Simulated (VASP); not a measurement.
# AgPd in VASP: notebook

One slab, AgPd, is run at these levels: RPBE, PBE+D3, PBEsol; tasks: relaxation of the atoms, single point.

Program: VASP 6.6.1. These are calculated values, not measurements. Logs are shortened: lines on timing, memory, paths and dates and some standing lists are left out, and cuts for length are marked.

## Step 1: The cell of the first run

The cell holds a slab with vacuum, 6 atoms: a = 2.824 Å, b = 2.824 Å, c = 26.586 Å, α = 90.00°, β = 90.00°, γ = 120.00°.

## Step 2: Relaxation of the atoms, RPBE (the (0 0 1) slab of AgPd, cut from the database cell, not relaxed)

File INCAR:

```
SYSTEM = AgPd
ALGO = Normal
DIPOL = 0.5 0.5 0.500
EDIFF = 1E-7
EDIFFG = -0.02
ENCUT = 520
GGA = RP
IBRION = 2
IDIPOL = 3
ISIF = 2
ISMEAR = 0
LASPH = .True.
LCHARG = .False.
LDIPOL = .True.
LREAL = .False.
LWAVE = .False.
NELM = 100
NSW = 60
PREC = Accurate
SIGMA = 0.05
```

File KPOINTS:

```
k-points
0
Gamma
  11 11 1
  0 0 0
```

File POSCAR:

```
AgPd
1.0
    2.8238856325      0.0000000000      0.0000000000
   -1.4119428162      2.4455566951      0.0000000000
    0.0000000000      0.0000000000     26.5858883368
Pd Ag
3 3
Selective dynamics
Direct
    0.3333333333      0.6666666667      0.2821045475  F F F
    0.0000000000      0.0000000000      0.4564209095  F F F
    0.6666666667      0.3333333334      0.6307372715  T T T
    0.6666666667      0.3333333333      0.3692627285  F F F
    0.3333333334      0.6666666667      0.5435790905  T T T
    0.0000000000      0.0000000000      0.7178954525  T T T
```

Potentials or basis: VASP PAW PBE potentials, release 64 (Pd, Ag).

Command:

```
> cat potpaw_PBE.64/Pd/POTCAR potpaw_PBE.64/Ag/POTCAR > POTCAR
> mpirun -np 1 vasp_std > vasp.out
```

OUTCAR:

```text
SYSTEM = AgPd
   EDIFF = 1E-7
   EDIFFG = -0.02
   ENCUT = 520
   GGA = RP
   IBRION = 2
   ISIF = 2
   ISMEAR = 0
   LASPH = .True.
   LREAL = .False.
   NELM = 100
   NSW = 60
   PREC = Accurate

 ion  position               nearest neighbor table
   1  0.333  0.667  0.282-   4 2.83   4 2.83   4 2.83
   2  0.000  0.000  0.456-   4 2.83   5 2.83   5 2.83   4 2.83   5 2.83   4 2.83
   3  0.667  0.333  0.631-   5 2.83   6 2.83   6 2.83   5 2.83   5 2.83   6 2.83
   4  0.667  0.333  0.369-   2 2.83   1 2.83   1 2.83   2 2.83   2 2.83   1 2.83
   5  0.333  0.667  0.544-   3 2.83   2 2.83   2 2.83   3 2.83   2 2.83   3 2.83
   6  0.000  0.000  0.718-   3 2.83   3 2.83   3 2.83

  LATTYP: Found a hexagonal cell.
 ALAT       =     2.8238856325
 C/A-ratio  =     9.4146476864

  Lattice vectors:

 A1 = (   2.8238856325,   0.0000000000,   0.0000000000)
 A2 = (  -1.4119428162,   2.4455566951,   0.0000000000)
 A3 = (   0.0000000000,   0.0000000000,  26.5858883368)

Analysis of symmetry for initial positions (statically):
=====================================================================
 Subroutine PRICEL returns:
 Original cell was already a primitive cell.

 Routine SETGRP: Setting up the symmetry group for a
 hexagonal supercell.

 Subroutine GETGRP returns: Found  6 space group operations
 (whereof  6 operations were pure point group operations)
 out of a pool of 24 trial point group operations.

The static configuration has the point symmetry C_3v.

Analysis of symmetry for dynamics (positions and initial velocities):
=====================================================================
 Subroutine PRICEL returns:
 Original cell was already a primitive cell.

 Routine SETGRP: Setting up the symmetry group for a
 hexagonal supercell.

 Subroutine GETGRP returns: Found  6 space group operations
 (whereof  6 operations were pure point group operations)
 out of a pool of 24 trial point group operations.

The dynamic configuration has the point symmetry C_3v.

Analysis of constrained symmetry for selective dynamics:
=====================================================================
 Subroutine PRICEL returns:
 Original cell was already a primitive cell.

 Routine SETGRP: Setting up the symmetry group for a
 hexagonal supercell.

 Subroutine GETGRP returns: Found  6 space group operations
 (whereof  6 operations were pure point group operations)
 out of a pool of 24 trial point group operations.

The constrained configuration has the point symmetry C_3v.

 Subroutine INISYM returns: Found  6 space group operations
 (whereof  6 operations are pure point group operations),
 and found     1 'primitive' translations

----------------------------------------------------------------------------------------

                                     Primitive cell

  volume of cell :     183.6014

  direct lattice vectors                    reciprocal lattice vectors
     2.823885633  0.000000000  0.000000000     0.354121990  0.204452426  0.000000000
    -1.411942816  2.445556695  0.000000000     0.000000000  0.408904853  0.000000000
     0.000000000  0.000000000 26.585888337     0.000000000  0.000000000  0.037613940

  length of vectors
     2.823885633  2.823885632 26.585888337     0.408904853  0.408904853  0.037613940

  position of ions in fractional coordinates (direct lattice)
     0.333333333  0.666666667  0.282104547
     0.000000000  0.000000000  0.456420909
     0.666666667  0.333333333  0.630737272
     0.666666667  0.333333333  0.369262728
     0.333333333  0.666666667  0.543579091
     0.000000000  0.000000000  0.717895453

  ion indices of the primitive-cell ions
   primitive index   ion index
                 1           1
                 2           2
                 3           3
                 4           4
                 5           5
                 6           6

----------------------------------------------------------------------------------------
[... 26 lines left out ...]
            Coordinates               Weight
  0.000000  0.000000  0.000000      1.000000
  0.090909 -0.000000  0.000000      6.000000
  0.181818 -0.000000  0.000000      6.000000
  0.272727 -0.000000  0.000000      6.000000
  0.363636  0.000000  0.000000      6.000000
  0.454545  0.000000  0.000000      6.000000
[... 8 lines left out ...]
  0.272727  0.272727  0.000000      6.000000
  0.363636  0.272727  0.000000      6.000000
   k-points           NKPTS =     16   k-points in BZ     NKDIM =     16   number of bands    NBANDS=     37
   number of dos      NEDOS =    301   number of ions     NIONS =      6
   total plane-waves  NPLWV = 115200
   dimension x,y,z NGX =    24 NGY =   24 NGZ =  200
   dimension x,y,z NGXF=    48 NGYF=   48 NGZF=  400
   ions per type =               3   3
   NGX,Y,Z   is equivalent  to a cutoff of  14.13, 14.13, 12.51 a.u.
   NGXF,Y,Z  is equivalent  to a cutoff of  28.26, 28.26, 25.01 a.u.
 SYSTEM =  AgPd
   PREC   = accura    normal or accurate (medium, high low for compatibility)
   ISTART =      0    job   : 0-new  1-cont  2-samecut
   ICHARG =      2    charge: 1-file 2-atom 10-const
   ISPIN  =      1    spin polarized calculation?
   LNONCOLLINEAR =      F non collinear calculations
   LSORBIT =      F    spin-orbit coupling
   LASPH  =      T    aspherical Exc in radial PAW
   ENCUT  =  520.0 eV  38.22 Ry    6.18 a.u.   5.25  5.25 49.43*2*pi/ulx,y,z
   NELM   =    100;   NELMIN=  2; NELMDL= -5     # of ELM steps
   EDIFF  = 0.1E-06   stopping-criterion for ELM
   LREAL  =      F    real-space projection
   EDIFFG = -.2E-01   stopping-criterion for IOM
   NSW    =     60    number of steps for IOM
   IBRION =      2    ionic relax: 0-MD 1-quasi-New 2-CG
   NFREE  =      1    steps in history (QN), initial steepest desc. (CG)
   ISIF   =      2    stress and relaxation
   ISYM   =      2    0-nonsym 1-usesym 2-fastsym
   POTIM  = 0.5000    time-step for ionic-motion
   TEBEG  =    0.0;   TEEND  =   0.0 temperature during run
   PSTRESS=    0.0 pullay stress
   NELECT =      63.0000    total number of electrons
   NUPDOWN=      -1.0000    fix difference up-down
   EMIN   =  10.00;   EMAX   =-10.00  energy-range for DOS
   EFERMI =   0.00;   METHOD = LEGACY
   ISMEAR =     0;   SIGMA  =   0.05  broadening in eV -4-tet -1-fermi 0-gaus
   EFERMI_NEDOS =   21; number of points for ismear=-14 and -15
   IALGO  =     38    algorithm
   IMIX   =      4    mixing-type and parameters
     AMIX     =   0.40;   BMIX     =  1.00
     AMIX_MAG =   1.60;   BMIX_MAG =  1.00
  volume/ion in A,a.u.               =      30.60       206.50
  Fermi-wavevector in a.u.,A,eV,Ry     =   1.146119  2.165851 17.872457  1.313589
  Thomas-Fermi vector in A             =   2.282805
   LORBIT       =      0    0 simple, 1 ext, 2 COOP (PROOUT), +10 PAW based schemes
   GGA     = RP    functional components
   LHFCALC =     F    Hartree Fock is set to
   AEXX    =    0.0000 exact exchange contribution
   IVDW    =     0    specifies the selected vdW correction
   LEPSILON=     F    determine dielectric tensor
   LRPA    =     F    only Hartree local field effects (RPA)
 conjugate gradient relaxation of ions
 non-spin polarized calculation
 Gauss-broadening in eV      SIGMA  =   0.05
  energy-cutoff  :      520.00
  volume of cell :      183.60
 maximum number of plane-waves:      4974
 NGX is ok and might be reduce to    24
   NGX = 11   NGY = 11   NGZ = 99

 dipolmoment           0.000000      0.000000      0.058754 electrons x Angstroem

--------------------------------------- Ionic step        1  -------------------------------------------

 number of electron      63.0000009 magnetization

 Free energy of the ion-electron system (eV)
  ---------------------------------------------------
  ext. energy  EPLUGINS =         0.00000000
  ---------------------------------------------------
  free energy    TOTEN  =       -20.00526349 eV

  energy without entropy =      -20.00015713  energy(sigma->0) =      -20.00271031

------------------------ aborting loop because EDIFF is reached ----------------------------------------

  FORCE on cell =-STRESS in cart. coord.  units (eV):
  Direction    XX          YY          ZZ          XY          YZ          ZX
  --------------------------------------------------------------------------------------
  -------------------------------------------------------------------------------------
  Total        3.0146681      3.0146681      3.5694646      0.0000000      0.0000000      0.0000000
  in kB       26.3071665     26.3071665     31.1485365      0.0000000      0.0000000      0.0000000
  external PRESSURE =      27.9209565 kB  Pullay stress =       0.0000000 kB
[... 101 lines left out ...]
  FREE ENERGIE OF THE ION-ELECTRON SYSTEM (eV)
  ---------------------------------------------------
  free  energy   TOTEN  =       -20.0175418863 eV

  energy  without entropy=      -20.0125091556  energy(sigma->0) =      -20.01502552

[... ionic steps 4 to 9 ...]

--------------------------------------- Ionic step       10  -------------------------------------------

 number of electron      63.0000011 magnetization

------------------------ aborting loop because EDIFF is reached ----------------------------------------
[... 75 lines left out ...]
--------------------------------------- Ionic step       12  -------------------------------------------

 number of electron      63.0000010 magnetization

 dipolmoment           0.000000      0.000000     -0.024585 electrons x Angstroem

 Free energy of the ion-electron system (eV)
  ---------------------------------------------------
  ext. energy  EPLUGINS =         0.00000000
  ---------------------------------------------------
  free energy    TOTEN  =       -20.04088325 eV

  energy without entropy =      -20.03546476  energy(sigma->0) =      -20.03817401

 E-fermi :   2.2271     XC(G=0):  -7.2253

 val. band max:        2.2182551991   @ k =   0.3636   0.0000   0.0000
 cond. band min:       2.2666090169   @ k =   0.2727   0.0909   0.0000
 fundamental gap:      0.0483538179
 Fermi energy:         2.2271418744

 k-point     1 :       0.0000    0.0000    0.0000
  band No.  band energies     occupation
      1      -4.4603      2.00000
      2      -4.0441      2.00000
      3      -3.6980      2.00000
      4      -3.1588      2.00000
      5      -2.9959      2.00000
      6      -2.5525      2.00000
[... 629 lines left out ...]
     36       8.1461      0.00000
     37       8.8148      0.00000

------------------------ aborting loop because EDIFF is reached ----------------------------------------

 vacuum level on the upper side and lower side of the slab       (xc-potential included)        -0.417         0.224

  FORCE on cell =-STRESS in cart. coord.  units (eV):
  Direction    XX          YY          ZZ          XY          YZ          ZX
  --------------------------------------------------------------------------------------
  -------------------------------------------------------------------------------------
  Total        2.1941696      2.1941696      1.3089660      0.0000000      0.0000000      0.0000000
  in kB       19.1471774     19.1471774     11.4225461      0.0000000      0.0000000      0.0000000
  external PRESSURE =      16.5723003 kB  Pullay stress =       0.0000000 kB
[... 21 lines left out ...]
  FREE ENERGIE OF THE ION-ELECTRON SYSTEM (eV)
  ---------------------------------------------------
  free  energy   TOTEN  =       -20.0408832537 eV

  energy  without entropy=      -20.0354647583  energy(sigma->0) =      -20.03817401

 reached required accuracy - stopping structural energy minimisation

 vacuum level on the upper side and lower side of the slab         6.652         7.305
```

Run time: 13 min. Hardware: 1 thread of Intel Xeon 6975P-C (Granite Rapids), shared host; peak memory 0.39 GiB.

Results:

| Property | Result |
| --- | --- |
| Free energy | -20.0409 eV |
| Energy gained by relaxing | 5.9 meV/atom |
| Ionic steps | 12 |
| Band gap on the k mesh | none (metal or under the smearing width) |

The path:
| step | energy change (eV) | largest force (eV/Å) | pressure (GPa) |
| --- | --- | --- | --- |
| 1 | 0.0000 | 0.2947 | 2.79 |
| 2 | -0.0041 | 0.2651 | 2.72 |
| 3 | -0.0123 | 0.2653 | 2.51 |
| 4 | -0.0120 | 0.3183 | 2.15 |
| 5 | -0.0147 | 0.2651 | 2.32 |
| 6 | -0.0195 | 0.2649 | 2.23 |
| 7 | -0.0301 | 0.2641 | 1.98 |
| 8 | -0.0346 | 0.4017 | 1.53 |
| 9 | -0.0353 | 0.3476 | 1.63 |
| 10 | -0.0353 | 0.3412 | 1.64 |
| 11 | -0.0355 | 0.3273 | 1.66 |
| 12 | -0.0356 | 0.3326 | 1.66 |

Final structure:
```
Pd Ag
1.0
     2.82389    0.00000    0.00000
    -1.41194    2.44556    0.00000
     0.00000    0.00000   26.58589
Pd Ag
3 3
Direct
  0.33333 0.66667 0.28210
  0.00000 0.00000 0.45642
  0.66667 0.33333 0.63682
  0.66667 0.33333 0.36926
  0.33333 0.66667 0.54644
  0.00000 0.00000 0.72688
```

Caveat: the PAW data sets were made with another functional, which shifts forces and pressure a little.

(Continued in part 2 of 3.)
